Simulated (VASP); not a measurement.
A calculation with VASP 6.6.1 of RbHoO3 (ASE script, Cartesian positions):

Contents of run.py:

```python
from ase.calculators.vasp import Vasp
from ase.dft.bandgap import bandgap
from ase.io import read

atoms = read('RbHoO3.xyz')
atoms.set_initial_magnetic_moments([4.0, 0.0, 0.0, 0.0, 0.0])
calc = Vasp(
    directory='calc',
    xc='pbe',
    pp='PBE',
    setups='materialsproject',
    prec='Accurate',
    encut=520,
    ediff=1e-06,
    ismear=0,
    sigma=0.02,
    lreal=False,
    lasph=True,
    nelm=100,
    algo='Normal',
    isif=2,
    lwave=False,
    lcharg=False,
    ispin=2,
    lorbit=11,
    lmaxmix=6,
    kpts=[6, 6, 6],
    gamma=True,
    nbands=30,
)
atoms.calc = calc

print('energy (eV):', atoms.get_potential_energy())
print('free energy (eV):', atoms.get_potential_energy(force_consistent=True))
print('forces (eV/A):')
print(atoms.get_forces())
print('stress (eV/A^3, Voigt):', atoms.get_stress())
print('Fermi level (eV):', calc.get_fermi_level())
print('moment (muB):', atoms.get_magnetic_moment())
print('site moments (muB):', atoms.get_magnetic_moments())
gap, top, bottom = bandgap(calc)
print('band gap (eV):', gap, 'from (spin, k, band)', top, 'to', bottom)
```

Contents of RbHoO3.xyz:

```xyz
5
Lattice="4.4977340000 0.0000000000 0.0000000000 0.0000000000 4.4977340000 0.0000000000 0.0000000000 0.0000000000 4.4977340000" Properties=species:S:1:pos:R:3 pbc="T T T"
Ho     2.2488670000      2.2488670000      2.2488670000
Rb     0.0000000000      0.0000000000      0.0000000000
O      0.0000000000      2.2488670000      2.2488670000
O      2.2488670000      0.0000000000      2.2488670000
O      2.2488670000      2.2488670000      0.0000000000
```

Potentials or basis: VASP PAW PBE potentials, release 64 (Ho_3, Rb_sv, O), 4f in core.

The run is started by

```console
$ python run.py
```

The cell comes from a database or a generator and needn't be the stable form of this composition.

Question: Write the same calculation in another form: native input, structure from a POSCAR.

Answer: As run:

INCAR

```
ALGO     = Normal         # electronic algorithm
EDIFF    = 1E-7           # SCF threshold, eV
ENCUT    = 520            # plane-wave cutoff, eV
GGA      = PE             # functional
ISIF     = 2              # what is computed and relaxed
ISMEAR   = 0              # smearing method
ISPIN    = 2              # spin polarisation
LASPH    = T              # aspherical terms in the spheres
LCHARG   = F              # write CHGCAR
LMAXMIX  = 6              # l up to which the mixer works
LORBIT   = 11             # projections on sites
LREAL    = F              # projectors in reciprocal space
LWAVE    = F              # write WAVECAR
MAGMOM   = 4 0 0 0 0      # initial moments
NBANDS   = 30             # bands
NELM     = 150            # most SCF steps
PREC     = Accurate       # precision mode
SIGMA    = 0.02           # smearing width, eV
```

The input KPOINTS:

```
k-points
0
Gamma
  6 6 6
```

POSCAR

```
RbHoO3
1.0
    4.4977340000      0.0000000000      0.0000000000
    0.0000000000      4.4977340000      0.0000000000
    0.0000000000      0.0000000000      4.4977340000
Ho Rb O
1 1 3
Cartesian
    2.2488670000      2.2488670000      2.2488670000
    0.0000000000      0.0000000000      0.0000000000
    0.0000000000      2.2488670000      2.2488670000
    2.2488670000      0.0000000000      2.2488670000
    2.2488670000      2.2488670000      0.0000000000
```

Potentials or basis: VASP PAW PBE potentials, release 64 (Ho_3, Rb_sv, O), 4f in core.

The run is started by

```bash
$ cat potpaw_PBE.64/Ho_3/POTCAR potpaw_PBE.64/Rb_sv/POTCAR potpaw_PBE.64/O/POTCAR > POTCAR
$ mpirun -np 1 vasp_std > vasp.out
```

Both were run:

|  | ASE script, Cartesian positions | native input, structure from a POSCAR |
| --- | --- | --- |
| Pressure | 0.0 GPa | 0.0 GPa |
| Band gap on the k mesh | none (metal or under the smearing width) | none (metal or under the smearing width) |
| Net moment | 2.00 μB per cell | 2.00 μB per cell |
| Site moments | Ho -0.07; Rb -0.00; O +0.56 μB | Ho -0.07; Rb -0.00; O +0.56 μB |
| Valence electrons inside the program's atomic spheres | Ho 8.67; Rb 7.32; O 4.88 | Ho 8.67; Rb 7.32; O 4.88 |

Keys that steer only the numerical path or the files written may differ.

Caveat: the magnetic or orbital state may not be the lowest; spin-orbit coupling is left out, which moves the levels of the heavy elements; the 4f electrons are frozen in the core as for a trivalent ion, so they carry no moment and show no levels.

Time and hardware: of two timed runs behind this (PBE single point; inputs of 5 atoms), the shorter took 74 s of wall time and the longer 76 s, on one MPI rank of Intel Xeon Platinum 8488C (Sapphire Rapids). The hosts were shared, so the times are rough.
